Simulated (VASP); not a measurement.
# TmN (F-43m) in VASP: notebook

The runs below take TmN through single point, with PBE.

All numbers are computed with VASP 6.6.1; they aren't measurements. Logs are shortened: lines on timing, memory, paths and dates and some standing lists are left out, and cuts for length are marked.

## 1. The cell of the first run

The structure is cubic, space group F-43m (No. 216). The conventional cell has a = 5.039 Å, b = 5.039 Å, c = 5.039 Å, α = 90.00°, β = 90.00°, γ = 90.00°. Within 2.9 Å of Tm (site symmetry -43m) lie 4 N at 2.18 Å. N (site symmetry -43m) has 4 Tm at 2.18 Å within 2.9 Å.

The cell was generated, and may not be a known phase.

## 2. Single point, PBE

File INCAR:

```
PREC = Accurate
ENCUT = 600
EDIFF = 1E-6
ISMEAR = 0
SIGMA = 0.1
LREAL = F
LASPH = T
NELM = 200
ALGO = Normal
ISIF = 2
LWAVE = F
LCHARG = F
GGA = PE
NBANDS = 14
GGA_COMPAT = F
LMAXMIX = 6
```

File KPOINTS:

```
Automatic mesh
0
Gamma
  6 6 6
```

File POSCAR:

```
TmN
1.0
    0.0000000000      2.5196067500      2.5196067500
    2.5196067500      0.0000000000      2.5196067500
    2.5196067500      2.5196067500      0.0000000000
Tm N
1 1
Direct
    0.7500000000      0.7500000000      0.7500000000
    0.0000000000      0.0000000000      0.0000000000
```

Potentials or basis: VASP PAW PBE potentials, release 64 (Tm_3, N), 4f in core.

Command:

```sh
$ cat potpaw_PBE.64/Tm_3/POTCAR potpaw_PBE.64/N/POTCAR > POTCAR
$ mpirun -np 1 vasp_std > vasp.out
```

OUTCAR:

```text
PREC = Accurate
   ENCUT = 600
   EDIFF = 1E-6
   ISMEAR = 0
   LREAL = F
   LASPH = T
   NELM = 200
   ISIF = 2
   GGA = PE

 ion  position               nearest neighbor table
   1  0.750  0.750  0.750-   2 2.18   2 2.18   2 2.18   2 2.18
   2  0.000  0.000  0.000-   1 2.18   1 2.18   1 2.18   1 2.18

  LATTYP: Found a face centered cubic cell.
 ALAT       =     5.0392135000

  Lattice vectors:

 A1 = (   0.0000000000,   2.5196067500,   2.5196067500)
 A2 = (   2.5196067500,   0.0000000000,   2.5196067500)
 A3 = (   2.5196067500,   2.5196067500,   0.0000000000)

Analysis of symmetry for initial positions (statically):
=====================================================================
 Subroutine PRICEL returns:
 Original cell was already a primitive cell.

 Routine SETGRP: Setting up the symmetry group for a
 face centered cubic supercell.

 Subroutine GETGRP returns: Found 24 space group operations
 (whereof 24 operations were pure point group operations)
 out of a pool of 48 trial point group operations.

The static configuration has the point symmetry T_d .

Analysis of symmetry for dynamics (positions and initial velocities):
=====================================================================
 Subroutine PRICEL returns:
 Original cell was already a primitive cell.

 Routine SETGRP: Setting up the symmetry group for a
 face centered cubic supercell.

 Subroutine GETGRP returns: Found 24 space group operations
 (whereof 24 operations were pure point group operations)
 out of a pool of 48 trial point group operations.

The dynamic configuration has the point symmetry T_d .

 Subroutine INISYM returns: Found 24 space group operations
 (whereof 24 operations are pure point group operations),
 and found     1 'primitive' translations

----------------------------------------------------------------------------------------

                                     Primitive cell

  volume of cell :      31.9910

  direct lattice vectors                    reciprocal lattice vectors
     0.000000000  2.519606750  2.519606750    -0.198443666  0.198443666  0.198443666
     2.519606750  0.000000000  2.519606750     0.198443666 -0.198443666  0.198443666
     2.519606750  2.519606750  0.000000000     0.198443666  0.198443666 -0.198443666

  length of vectors
     3.563262038  3.563262038  3.563262038     0.343714512  0.343714512  0.343714512

  position of ions in fractional coordinates (direct lattice)
     0.750000000  0.750000000  0.750000000
     0.000000000  0.000000000  0.000000000

  ion indices of the primitive-cell ions
   primitive index   ion index
                 1           1
                 2           2

----------------------------------------------------------------------------------------

 KPOINTS: Automatic mesh

Automatic generation of k-mesh.
 Grid dimensions read from file:
 generate k-points for:    6    6    6

 Generating k-lattice:

  Cartesian coordinates                     Fractional coordinates (reciprocal lattice)
    -0.033073944  0.033073944  0.033073944     0.166666667  0.000000000  0.000000000
     0.033073944 -0.033073944  0.033073944     0.000000000  0.166666667  0.000000000
     0.033073944  0.033073944 -0.033073944     0.000000000  0.000000000  0.166666667

  Length of vectors
     0.057285752  0.057285752  0.057285752

  Shift w.r.t. Gamma in fractional coordinates (k-lattice)
     0.000000000  0.000000000  0.000000000

 Subroutine IBZKPT returns following result:
 ===========================================

 Found     16 irreducible k-points:

 Following reciprocal coordinates:
            Coordinates               Weight
  0.000000  0.000000  0.000000      1.000000
  0.166667  0.000000  0.000000      8.000000
  0.333333  0.000000  0.000000      8.000000
  0.500000  0.000000  0.000000      4.000000
  0.166667  0.166667  0.000000      6.000000
  0.333333  0.166667  0.000000     24.000000
[... 8 lines left out ...]
 -0.333333  0.333333  0.166667     24.000000
 -0.333333  0.500000  0.166667     12.000000
   k-points           NKPTS =     16   k-points in BZ     NKDIM =     16   number of bands    NBANDS=     14
   number of dos      NEDOS =    301   number of ions     NIONS =      2
   total plane-waves  NPLWV =  21952
   dimension x,y,z NGX =    28 NGY =   28 NGZ =   28
   dimension x,y,z NGXF=    56 NGYF=   56 NGZF=   56
   ions per type =               1   1
   NGX,Y,Z   is equivalent  to a cutoff of  13.06, 13.06, 13.06 a.u.
   NGXF,Y,Z  is equivalent  to a cutoff of  26.13, 26.13, 26.13 a.u.
 SYSTEM =  unknown system
   PREC   = accura    normal or accurate (medium, high low for compatibility)
   ISTART =      0    job   : 0-new  1-cont  2-samecut
   ICHARG =      2    charge: 1-file 2-atom 10-const
   ISPIN  =      1    spin polarized calculation?
   LNONCOLLINEAR =      F non collinear calculations
   LSORBIT =      F    spin-orbit coupling
   LASPH  =      T    aspherical Exc in radial PAW
   ENCUT  =  600.0 eV  44.10 Ry    6.64 a.u.   7.12  7.12  7.12*2*pi/ulx,y,z
   NELM   =    200;   NELMIN=  2; NELMDL= -5     # of ELM steps
   EDIFF  = 0.1E-05   stopping-criterion for ELM
   LREAL  =      F    real-space projection
   EDIFFG = 0.1E-04   stopping-criterion for IOM
   NSW    =      0    number of steps for IOM
   IBRION =     -1    ionic relax: 0-MD 1-quasi-New 2-CG
   NFREE  =      0    steps in history (QN), initial steepest desc. (CG)
   ISIF   =      2    stress and relaxation
   ISYM   =      2    0-nonsym 1-usesym 2-fastsym
   POTIM  = 0.5000    time-step for ionic-motion
   TEBEG  =    0.0;   TEEND  =   0.0 temperature during run
   PSTRESS=    0.0 pullay stress
   NELECT =      14.0000    total number of electrons
   NUPDOWN=      -1.0000    fix difference up-down
   EMIN   =  10.00;   EMAX   =-10.00  energy-range for DOS
   EFERMI =   0.00;   METHOD = LEGACY
   ISMEAR =     0;   SIGMA  =   0.10  broadening in eV -4-tet -1-fermi 0-gaus
   EFERMI_NEDOS =   21; number of points for ismear=-14 and -15
   IALGO  =     38    algorithm
   IMIX   =      4    mixing-type and parameters
     AMIX     =   0.40;   BMIX     =  1.00
     AMIX_MAG =   1.60;   BMIX_MAG =  1.00
  volume/ion in A,a.u.               =      16.00       107.94
  Fermi-wavevector in a.u.,A,eV,Ry     =   1.242915  2.348769 21.018791  1.544838
  Thomas-Fermi vector in A             =   2.377249
   LORBIT       =      0    0 simple, 1 ext, 2 COOP (PROOUT), +10 PAW based schemes
   GGA     = PE    functional components
   LHFCALC =     F    Hartree Fock is set to
   AEXX    =    0.0000 exact exchange contribution
   IVDW    =     0    specifies the selected vdW correction
   LEPSILON=     F    determine dielectric tensor
   LRPA    =     F    only Hartree local field effects (RPA)
 non-spin polarized calculation
 Gauss-broadening in eV      SIGMA  =   0.10
  energy-cutoff  :      600.00
  volume of cell :       31.99
 maximum number of plane-waves:      1090
   NGX = 15   NGY = 15   NGZ = 15

 number of electron      14.0000000 magnetization

 Free energy of the ion-electron system (eV)
  ---------------------------------------------------
  ext. energy  EPLUGINS =         0.00000000
  ---------------------------------------------------
  free energy    TOTEN  =       -15.81808588 eV

  energy without entropy =      -15.81808588  energy(sigma->0) =      -15.81808588

 E-fermi :   2.8179     XC(G=0): -10.5968

 val. band max:        2.3262812052   @ k =  -0.3333   0.5000   0.1667
 cond. band min:       4.4820920871   @ k =   0.0000   0.0000   0.0000
 fundamental gap:      2.1558108820
 Fermi energy:         2.8179249182

 k-point     1 :       0.0000    0.0000    0.0000
  band No.  band energies     occupation
      1     -20.1318      2.00000
      2     -20.1318      2.00000
      3     -20.1318      2.00000
      4     -10.1871      2.00000
      5       0.4540      2.00000
      6       0.4540      2.00000
      7       0.4540      2.00000
      8       4.4821      0.00000
      9       8.6109      0.00000
     10       8.6109      0.00000
     11      12.2225      0.00000
     12      12.2225      0.00000
     13      12.2225      0.00000
     14      18.4435      0.00000

 k-point     2 :       0.1667    0.0000    0.0000
  band No.  band energies     occupation
      1     -20.3405      2.00000
      2     -20.1556      2.00000
      3     -20.1556      2.00000
      4      -9.8598      2.00000
      5       0.0254      2.00000
      6       0.6357      2.00000
      7       0.6357      2.00000
      8       5.7595      0.00000
      9       8.1704      0.00000
     10       8.1704      0.00000
     11      11.5686      0.00000
     12      12.9272      0.00000
     13      12.9272      0.00000
     14      15.7669      0.00000

 k-point     3 :       0.3333    0.0000    0.0000
  band No.  band energies     occupation
      1     -20.7231      2.00000
      2     -20.2027      2.00000
      3     -20.2027      2.00000
      4      -9.3079      2.00000
      5       0.0330      2.00000
      6       0.9320      2.00000
      7       0.9320      2.00000
      8       7.1898      0.00000
      9       8.2463      0.00000
     10       8.2463      0.00000
     11      10.4968      0.00000
     12      12.5814      0.00000
     13      12.5814      0.00000
     14      13.8925      0.00000
[... 188 lines left out ...]
 k-point    15 :      -0.3333    0.3333    0.1667
  band No.  band energies     occupation
      1     -20.7870      2.00000
      2     -20.4897      2.00000
      3     -20.3208      2.00000
      4      -8.7567      2.00000
      5       0.4819      2.00000
      6       0.6861      2.00000
      7       1.9751      2.00000
      8       5.1780      0.00000
      9       7.5997      0.00000
     10       9.4033      0.00000
     11      11.9633      0.00000
     12      12.6038      0.00000
     13      13.5428      0.00000
     14      15.9100      0.00000

 k-point    16 :      -0.3333    0.5000    0.1667
  band No.  band energies     occupation
      1     -20.8172      2.00000
      2     -20.4719      2.00000
      3     -20.3796      2.00000
      4      -8.6751      2.00000
      5      -0.2266      2.00000
      6       1.4529      2.00000
      7       2.3263      2.00000
      8       4.6827      0.00000
      9       7.5018      0.00000
     10      10.0386      0.00000
     11      11.2928      0.00000
     12      12.7079      0.00000
     13      15.5999      0.00000
     14      16.2567      0.00000

------------------------ aborting loop because EDIFF is reached ----------------------------------------

  FORCE on cell =-STRESS in cart. coord.  units (eV):
  Direction    XX          YY          ZZ          XY          YZ          ZX
  --------------------------------------------------------------------------------------
  -------------------------------------------------------------------------------------
  Total        2.5017530      2.5017530      2.5017530      0.0000000      0.0000000      0.0000000
  in kB      125.2929754    125.2929754    125.2929754      0.0000000      0.0000000      0.0000000
  external PRESSURE =     125.2929754 kB  Pullay stress =       0.0000000 kB

 VOLUME and BASIS-vectors are now :
 -----------------------------------------------------------------------------
  energy-cutoff  :      600.00
  volume of cell :       31.99
      direct lattice vectors                 reciprocal lattice vectors
     0.000000000  2.519606750  2.519606750    -0.198443666  0.198443666  0.198443666
     2.519606750  0.000000000  2.519606750     0.198443666 -0.198443666  0.198443666
     2.519606750  2.519606750  0.000000000     0.198443666  0.198443666 -0.198443666

 POSITION                                       TOTAL-FORCE (eV/Angst)
 -----------------------------------------------------------------------------------
      3.77941      3.77941      3.77941        -0.000000     -0.000000     -0.000000
      0.00000      0.00000      0.00000         0.000000      0.000000      0.000000
 -----------------------------------------------------------------------------------
    total drift:                               -0.000000     -0.000000     -0.000000

  FREE ENERGIE OF THE ION-ELECTRON SYSTEM (eV)
  ---------------------------------------------------
  free  energy   TOTEN  =       -15.8180858819 eV

  energy  without entropy=      -15.8180858819  energy(sigma->0) =      -15.81808588
```

Wall time 11 s (1 thread of Intel Xeon 8259CL, shared host); peak memory 0.16 GiB.

What came out:

* Free energy: -15.8181 eV
* Pressure: 12.5 GPa
* Band gap on the k mesh: 2.16 eV (least direct gap 2.36 eV)

Caveat: the cell stands under pressure; spin-orbit coupling is left out, which moves the levels of the heavy elements; the 4f electrons are frozen in the core, so they carry no moment and show no levels. A k mesh can miss the band edges.

## 3. Single point, PBE

This run uses another cell than the first one, of 17.19 Å³/atom.

File INCAR:

```
ALGO = Normal ; EDIFF = 1E-6
ENCUT = 600 ; GGA = PE
GGA_COMPAT = False ; ISIF = 2
ISMEAR = 0 ; LASPH = True
LCHARG = False ; LMAXMIX = 6
LREAL = False ; LWAVE = False
NBANDS = 14 ; NELM = 200
PREC = Accurate ; SIGMA = 0.1
```

File KPOINTS:

```
k-points
0
Gamma
  6 6 6
```

File POSCAR:

```
TmN
1.0
    0.0000000000      2.5805966569      2.5805966569
    2.5805966569      0.0000000000      2.5805966569
    2.5805966569      2.5805966569      0.0000000000
Tm N
1 1
Direct
    0.7500000000      0.7500000000      0.7500000000
    0.0000000000      0.0000000000      0.0000000000
```

Potentials or basis: VASP PAW PBE potentials, release 64 (Tm_3, N), 4f in core.

Command:

```sh
$ cat potpaw_PBE.64/Tm_3/POTCAR potpaw_PBE.64/N/POTCAR > POTCAR
$ mpirun -np 1 vasp_std > vasp.out
```

It took 14 s on 1 thread of Intel Xeon 8259CL, shared host; peak memory 0.17 GiB.

The run converged. Its results:

- Free energy: -15.9222 eV
- Pressure: 1.8 GPa
- Band gap on the k mesh: 1.96 eV (least direct gap 2.33 eV)

Levels at points of the mesh, in eV from the valence-band top:
```csv
k point,band 3,band 4,band 5,band 6,band 7,band 8,band 9,band 10,band 11,band 12
"(0.00, 0.00, 0.00)",-22.73,-12.26,-1.63,-1.63,-1.63,1.96,6.06,6.06,9.44,9.44
"(0.50, 0.00, 0.00)",-22.80,-11.32,-1.88,-1.10,-1.10,4.71,6.35,6.35,6.79,8.65
"(0.50, 0.50, 0.00)",-22.91,-11.00,-2.97,-0.02,-0.02,2.40,5.47,7.91,8.33,8.33
```

Caveat: spin-orbit coupling is left out, which moves the levels of the heavy elements; the 4f electrons are frozen in the core, so they carry no moment and show no levels. A k mesh can miss the band edges.
